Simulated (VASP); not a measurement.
# ScPt3 (Pm-3m) in VASP: a series of runs

Runs on ScPt3. Level: r2SCAN. Tasks: single point.

Program: VASP 6.6.1. These are calculated values, not measurements. Logs are shortened: lines on timing, memory, paths and dates and some standing lists are left out, and cuts for length are marked.

## 1. Starting point

Symmetry: Pm-3m, No. 221, cubic system. Conventional cell: a = 3.958 Å, b = 3.958 Å, c = 3.958 Å, α = 90.00°, β = 90.00°, γ = 90.00°. Around Sc (site symmetry m-3m) lie 12 Pt at 2.80 Å. Pt (site symmetry 4/mmm) has 4 Sc at 2.80 Å and 8 Pt at 2.80 Å as nearest neighbours.

## 2. Single point, r2SCAN

Contents of POSCAR:

```
ScPt3
1.0
    3.9580000000      0.0000000000      0.0000000000
    0.0000000000      3.9580000000      0.0000000000
    0.0000000000      0.0000000000      3.9580000000
Sc Pt
1 3
Direct
    0.0000000000      0.0000000000      0.0000000000
    0.0000000000      0.5000000000      0.5000000000
    0.5000000000      0.0000000000      0.5000000000
    0.5000000000      0.5000000000      0.0000000000
```

Contents of INCAR.step1:

```
SYSTEM = ScPt3
ALGO = Normal ; EDIFF = 1E-4
ENCUT = 520 ; GGA = PE
ISMEAR = -1 ; LASPH = .True.
LCHARG = .False. ; LREAL = .False.
LWAVE = .True. ; NBANDS = 28
NELM = 100 ; PREC = Accurate
SIGMA = 0.1
```

Contents of INCAR.step2:

```
SYSTEM = ScPt3
ALGO = Normal ; EDIFF = 1E-6
ENCUT = 520 ; ISIF = 2
ISMEAR = -1 ; ISTART = 1
LASPH = .True. ; LCHARG = .False.
LMIXTAU = .True. ; LREAL = .False.
LWAVE = .False. ; METAGGA = R2SCAN
NBANDS = 28 ; NELM = 100
PREC = Accurate ; SIGMA = 0.1
```

Contents of KPOINTS:

```
k-points
0
Gamma
  2 2 2
  0 0 0
```

Potentials or basis: VASP PAW PBE potentials, release 64 (Sc_sv, Pt).

On the command line:

```console
> cat potpaw_PBE.64/Sc_sv/POTCAR potpaw_PBE.64/Pt/POTCAR > POTCAR
> cp INCAR.step1 INCAR
> mpirun -np 1 vasp_std > vasp.out
> cp INCAR.step2 INCAR
> mpirun -np 1 vasp_std > vasp.out
```

OUTCAR:

```text
SYSTEM = ScPt3
   EDIFF = 1E-6
   ENCUT = 520
   ISIF = 2
   ISMEAR = -1
   ISTART = 1
   LASPH = .True.
   LREAL = .False.
   METAGGA = R2SCAN
   NELM = 100
   PREC = Accurate

 ion  position               nearest neighbor table
   1  0.000  0.000  0.000-   2 2.80   3 2.80   4 2.80   2 2.80   3 2.80   2 2.80   4 2.80   2 2.80
                             3 2.80   4 2.80   3 2.80   4 2.80
   2  0.000  0.500  0.500-   1 2.80   3 2.80   4 2.80   1 2.80   4 2.80   1 2.80   3 2.80   1 2.80
                             3 2.80   4 2.80   4 2.80   3 2.80
   3  0.500  0.000  0.500-   1 2.80   2 2.80   4 2.80   1 2.80   4 2.80   2 2.80   4 2.80   4 2.80
                             1 2.80   2 2.80   1 2.80   2 2.80
   4  0.500  0.500  0.000-   1 2.80   2 2.80   3 2.80   2 2.80   3 2.80   1 2.80   3 2.80   3 2.80
                             1 2.80   2 2.80   2 2.80   1 2.80

  LATTYP: Found a simple cubic cell.
 ALAT       =     3.9580000000

  Lattice vectors:

 A1 = (   3.9580000000,   0.0000000000,   0.0000000000)
 A2 = (   0.0000000000,   3.9580000000,   0.0000000000)
 A3 = (   0.0000000000,   0.0000000000,   3.9580000000)

Analysis of symmetry for initial positions (statically):
=====================================================================
 Subroutine PRICEL returns:
 Original cell was already a primitive cell.

 Routine SETGRP: Setting up the symmetry group for a
 simple cubic supercell.

 Subroutine GETGRP returns: Found 48 space group operations
 (whereof 48 operations were pure point group operations)
 out of a pool of 48 trial point group operations.

The static configuration has the point symmetry O_h .

Analysis of symmetry for dynamics (positions and initial velocities):
=====================================================================
 Subroutine PRICEL returns:
 Original cell was already a primitive cell.

 Routine SETGRP: Setting up the symmetry group for a
 simple cubic supercell.

 Subroutine GETGRP returns: Found 48 space group operations
 (whereof 48 operations were pure point group operations)
 out of a pool of 48 trial point group operations.

The dynamic configuration has the point symmetry O_h .

 Subroutine INISYM returns: Found 48 space group operations
 (whereof 48 operations are pure point group operations),
 and found     1 'primitive' translations

----------------------------------------------------------------------------------------

                                     Primitive cell

  volume of cell :      62.0051

  direct lattice vectors                    reciprocal lattice vectors
     3.958000000  0.000000000  0.000000000     0.252652855  0.000000000  0.000000000
     0.000000000  3.958000000  0.000000000     0.000000000  0.252652855  0.000000000
     0.000000000  0.000000000  3.958000000     0.000000000  0.000000000  0.252652855

  length of vectors
     3.958000000  3.958000000  3.958000000     0.252652855  0.252652855  0.252652855

  position of ions in fractional coordinates (direct lattice)
     0.000000000  0.000000000  0.000000000
     0.000000000  0.500000000  0.500000000
     0.500000000  0.000000000  0.500000000
     0.500000000  0.500000000  0.000000000

  ion indices of the primitive-cell ions
   primitive index   ion index
                 1           1
                 2           2
                 3           3
                 4           4

----------------------------------------------------------------------------------------

 KPOINTS: k-points

Automatic generation of k-mesh.
 Grid dimensions read from file:
 generate k-points for:    2    2    2

 Generating k-lattice:

  Cartesian coordinates                     Fractional coordinates (reciprocal lattice)
     0.126326427  0.000000000  0.000000000     0.500000000  0.000000000  0.000000000
     0.000000000  0.126326427  0.000000000     0.000000000  0.500000000  0.000000000
     0.000000000  0.000000000  0.126326427     0.000000000  0.000000000  0.500000000

  Length of vectors
     0.126326427  0.126326427  0.126326427

  Shift w.r.t. Gamma in fractional coordinates (k-lattice)
     0.000000000  0.000000000  0.000000000

 Subroutine IBZKPT returns following result:
 ===========================================

 Found      4 irreducible k-points:

 Following reciprocal coordinates:
            Coordinates               Weight
  0.000000  0.000000  0.000000      1.000000
  0.500000  0.000000  0.000000      3.000000
  0.500000  0.500000  0.000000      3.000000
  0.500000  0.500000  0.500000      1.000000
   k-points           NKPTS =      4   k-points in BZ     NKDIM =      4   number of bands    NBANDS=     28
   number of dos      NEDOS =    301   number of ions     NIONS =      4
   total plane-waves  NPLWV =  27000
   dimension x,y,z NGX =    30 NGY =   30 NGZ =   30
   dimension x,y,z NGXF=    60 NGYF=   60 NGZF=   60
   ions per type =               1   3
   NGX,Y,Z   is equivalent  to a cutoff of  12.60, 12.60, 12.60 a.u.
   NGXF,Y,Z  is equivalent  to a cutoff of  25.20, 25.20, 25.20 a.u.
 SYSTEM =  ScPt3
   PREC   = accura    normal or accurate (medium, high low for compatibility)
   ISTART =      1    job   : 0-new  1-cont  2-samecut
   ICHARG =      0    charge: 1-file 2-atom 10-const
   ISPIN  =      1    spin polarized calculation?
   LNONCOLLINEAR =      F non collinear calculations
   LSORBIT =      F    spin-orbit coupling
   LASPH  =      T    aspherical Exc in radial PAW
   ENCUT  =  520.0 eV  38.22 Ry    6.18 a.u.   7.36  7.36  7.36*2*pi/ulx,y,z
   NELM   =    100;   NELMIN=  2; NELMDL=  0     # of ELM steps
   EDIFF  = 0.1E-05   stopping-criterion for ELM
   LREAL  =      F    real-space projection
   EDIFFG = 0.1E-04   stopping-criterion for IOM
   NSW    =      0    number of steps for IOM
   IBRION =     -1    ionic relax: 0-MD 1-quasi-New 2-CG
   NFREE  =      0    steps in history (QN), initial steepest desc. (CG)
   ISIF   =      2    stress and relaxation
   ISYM   =      2    0-nonsym 1-usesym 2-fastsym
   POTIM  = 0.5000    time-step for ionic-motion
   TEBEG  =    0.0;   TEEND  =   0.0 temperature during run
   PSTRESS=    0.0 pullay stress
   NELECT =      41.0000    total number of electrons
   NUPDOWN=      -1.0000    fix difference up-down
   EMIN   =  10.00;   EMAX   =-10.00  energy-range for DOS
   EFERMI =   0.00;   METHOD = LEGACY
   ISMEAR =    -1;   SIGMA  =   0.10  broadening in eV -4-tet -1-fermi 0-gaus
   EFERMI_NEDOS =   21; number of points for ismear=-14 and -15
   IALGO  =     38    algorithm
   IMIX   =      4    mixing-type and parameters
     AMIX     =   0.40;   BMIX     =  1.00
     AMIX_MAG =   1.60;   BMIX_MAG =  1.00
  volume/ion in A,a.u.               =      15.50       104.61
  Fermi-wavevector in a.u.,A,eV,Ry     =   1.426243  2.695209 27.676568  2.034170
  Thomas-Fermi vector in A             =   2.546541
   LORBIT       =      0    0 simple, 1 ext, 2 COOP (PROOUT), +10 PAW based schemes
   METAGGA = R2SCAN    functional components
   LHFCALC =     F    Hartree Fock is set to
   AEXX    =    0.0000 exact exchange contribution
   IVDW    =     0    specifies the selected vdW correction
   LEPSILON=     F    determine dielectric tensor
   LRPA    =     F    only Hartree local field effects (RPA)
 non-spin polarized calculation
  energy-cutoff  :      520.00
  volume of cell :       62.01
 maximum number of plane-waves:      1743
 NGX is ok and might be reduce to    30
   NGX = 15   NGY = 15   NGZ = 15

 number of electron      41.0000012 magnetization

 Free energy of the ion-electron system (eV)
  ---------------------------------------------------
  ext. energy  EPLUGINS =         0.00000000
  ---------------------------------------------------
  free energy    TOTEN  =      -169.97832747 eV

  energy without entropy =     -169.82363306  energy(sigma->0) =     -169.90098026

 E-fermi :  10.0660     XC(G=0): -14.0816

 val. band max:       10.0038427823   @ k =   0.5000   0.5000   0.5000
 cond. band min:      10.1248788933   @ k =   0.0000   0.0000   0.0000
 fundamental gap:      0.1210361110
 Fermi energy:        10.0660099380

 k-point     1 :       0.0000    0.0000    0.0000
  band No.  band energies     occupation
      1     -41.7515      2.00000
      2     -19.4247      2.00000
      3     -19.4247      2.00000
      4     -19.4247      2.00000
      5       0.1160      2.00000
      6       2.9668      2.00000
[... 20 lines left out ...]
     27      14.1423      0.00000
     28      14.1423      0.00000

 k-point     2 :       0.5000    0.0000    0.0000
  band No.  band energies     occupation
      1     -41.7478      2.00000
      2     -19.4828      2.00000
      3     -19.4332      2.00000
      4     -19.4332      2.00000
      5       2.3309      2.00000
      6       3.6343      2.00000
[... 20 lines left out ...]
     27      16.9049      0.00000
     28      18.6787      0.00000

 k-point     3 :       0.5000    0.5000    0.0000
  band No.  band energies     occupation
      1     -41.7462      2.00000
      2     -19.4672      2.00000
      3     -19.4672      2.00000
      4     -19.4406      2.00000
      5       3.9577      2.00000
      6       3.9577      2.00000
[... 20 lines left out ...]
     27      14.9403      0.00000
     28      15.0120      0.00000

 k-point     4 :       0.5000    0.5000    0.5000
  band No.  band energies     occupation
      1     -41.7465      2.00000
      2     -19.4510      2.00000
      3     -19.4510      2.00000
      4     -19.4510      2.00000
      5       2.8066      2.00000
      6       2.8066      2.00000
[... 20 lines left out ...]
     27      13.6292      0.00000
     28      13.6292      0.00000

------------------------ aborting loop because EDIFF is reached ----------------------------------------

  FORCE on cell =-STRESS in cart. coord.  units (eV):
  Direction    XX          YY          ZZ          XY          YZ          ZX
  --------------------------------------------------------------------------------------
  -------------------------------------------------------------------------------------
  Total        2.2106182      2.2106182      2.2106182     -0.0000000     -0.0000000      0.0000000
  in kB       57.1211525     57.1211525     57.1211525     -0.0000000     -0.0000000      0.0000000
  external PRESSURE =      57.1211525 kB  Pullay stress =       0.0000000 kB

 VOLUME and BASIS-vectors are now :
 -----------------------------------------------------------------------------
  energy-cutoff  :      520.00
  volume of cell :       62.01
      direct lattice vectors                 reciprocal lattice vectors
     3.958000000  0.000000000  0.000000000     0.252652855  0.000000000  0.000000000
     0.000000000  3.958000000  0.000000000     0.000000000  0.252652855  0.000000000
     0.000000000  0.000000000  3.958000000     0.000000000  0.000000000  0.252652855

 POSITION                                       TOTAL-FORCE (eV/Angst)
 -----------------------------------------------------------------------------------
      0.00000      0.00000      0.00000         0.000000      0.000000      0.000000
      0.00000      1.97900      1.97900         0.000000      0.000000      0.000000
      1.97900      0.00000      1.97900         0.000000      0.000000      0.000000
      1.97900      1.97900      0.00000         0.000000      0.000000      0.000000
 -----------------------------------------------------------------------------------
    total drift:                                0.000000      0.000000     -0.000000

  FREE ENERGIE OF THE ION-ELECTRON SYSTEM (eV)
  ---------------------------------------------------
  free  energy   TOTEN  =      -169.9783274723 eV

  energy  without entropy=     -169.8236330577  energy(sigma->0) =     -169.90098026
```

Run time: 28 s. Hardware: 1 thread of Intel Xeon 6975P-C (Granite Rapids), shared host; peak memory 0.17 GiB.

What came out:

```
Free energy            : -169.9783 eV
Pressure               : 5.7 GPa
Band gap on the k mesh : none (metal or under the smearing width)
```

Levels at points of the mesh, in eV from the Fermi level:
```
           k point  band 16  band 17  band 18  band 19  band 20  band 21  band 22  band 23  band 24  band 25
(0.00, 0.00, 0.00)    -1.63    -0.44     0.06     0.06     0.06     2.10     2.10     2.10     2.99     2.99
(0.50, 0.00, 0.00)    -3.02    -2.54    -2.54    -2.51    -1.37     0.06     1.35     1.35     2.35     2.49
(0.50, 0.50, 0.00)    -3.04    -3.04    -3.04    -2.22    -2.16    -1.61     1.61     1.61     1.96     1.96
(0.50, 0.50, 0.50)    -2.74    -0.76    -0.40    -0.40    -0.40    -0.06    -0.06    -0.06     2.29     2.29
```

Caveat: the k mesh is coarse (spacing up to 0.79 Å⁻¹), so the values aren't converged; the PAW data sets were made with another functional, which shifts forces and pressure a little.

## 3. Single point, r2SCAN

POSCAR is that of step 2.

Contents of INCAR.step1:

```
SYSTEM = ScPt3
ALGO     = Normal         ! electronic algorithm
EDIFF    = 1E-4           ! SCF threshold, eV
ENCUT    = 520            ! plane-wave cutoff, eV
GGA      = PE             ! functional
ISMEAR   = -1             ! smearing method
LASPH    = .True.         ! aspherical terms in the spheres
LCHARG   = .False.        ! write CHGCAR
LREAL    = .False.        ! projectors in reciprocal space
LWAVE    = .True.         ! write WAVECAR
NBANDS   = 28             ! bands
NELM     = 100            ! most SCF steps
PREC     = Accurate       ! precision mode
SIGMA    = 0.1            ! smearing width, eV
```

Contents of INCAR.step2:

```
SYSTEM = ScPt3
ALGO     = Normal         ! electronic algorithm
EDIFF    = 1E-7           ! SCF threshold, eV
ENCUT    = 520            ! plane-wave cutoff, eV
ISIF     = 2              ! what is computed and relaxed
ISMEAR   = -1             ! smearing method
ISTART   = 1            
LASPH    = .True.         ! aspherical terms in the spheres
LCHARG   = .True.         ! write CHGCAR
LELF     = .True.         ! ELF
LMIXTAU  = .True.       
LREAL    = .False.        ! projectors in reciprocal space
LVHAR    = .True.       
LWAVE    = .False.        ! write WAVECAR
METAGGA  = R2SCAN         ! meta-GGA
NBANDS   = 28             ! bands
NELM     = 100            ! most SCF steps
PREC     = Accurate       ! precision mode
SIGMA    = 0.1            ! smearing width, eV
```

Contents of KPOINTS:

```
k-points
0
Gamma
  7 7 7
  0 0 0
```

Potentials or basis: VASP PAW PBE potentials, release 64 (Sc_sv, Pt).

On the command line:

```console
> cat potpaw_PBE.64/Sc_sv/POTCAR potpaw_PBE.64/Pt/POTCAR > POTCAR
> cp INCAR.step1 INCAR
> mpirun -np 1 vasp_std > vasp.out
> cp INCAR.step2 INCAR
> mpirun -np 1 vasp_std > vasp.out
```

It took 71 s on 1 thread of Intel Xeon 6975P-C (Granite Rapids), shared host; peak memory 0.18 GiB.

The run converged. Its results:

- Free energy: -170.3788 eV
- Pressure: 4.4 GPa
- Band gap on the k mesh: none (metal or under the smearing width)

Levels at points of the mesh, in eV from the Fermi level:
| k point | band 16 | band 17 | band 18 | band 19 | band 20 | band 21 | band 22 | band 23 | band 24 | band 25 |
| --- | --- | --- | --- | --- | --- | --- | --- | --- | --- | --- |
| (0.00, 0.00, 0.00) | -1.15 | -0.02 | 0.55 | 0.55 | 0.55 | 2.57 | 2.57 | 2.57 | 3.60 | 3.60 |

Caveat: the PAW data sets were made with another functional, which shifts forces and pressure a little. The run has no spin-orbit coupling, so splittings on Pt are missing.
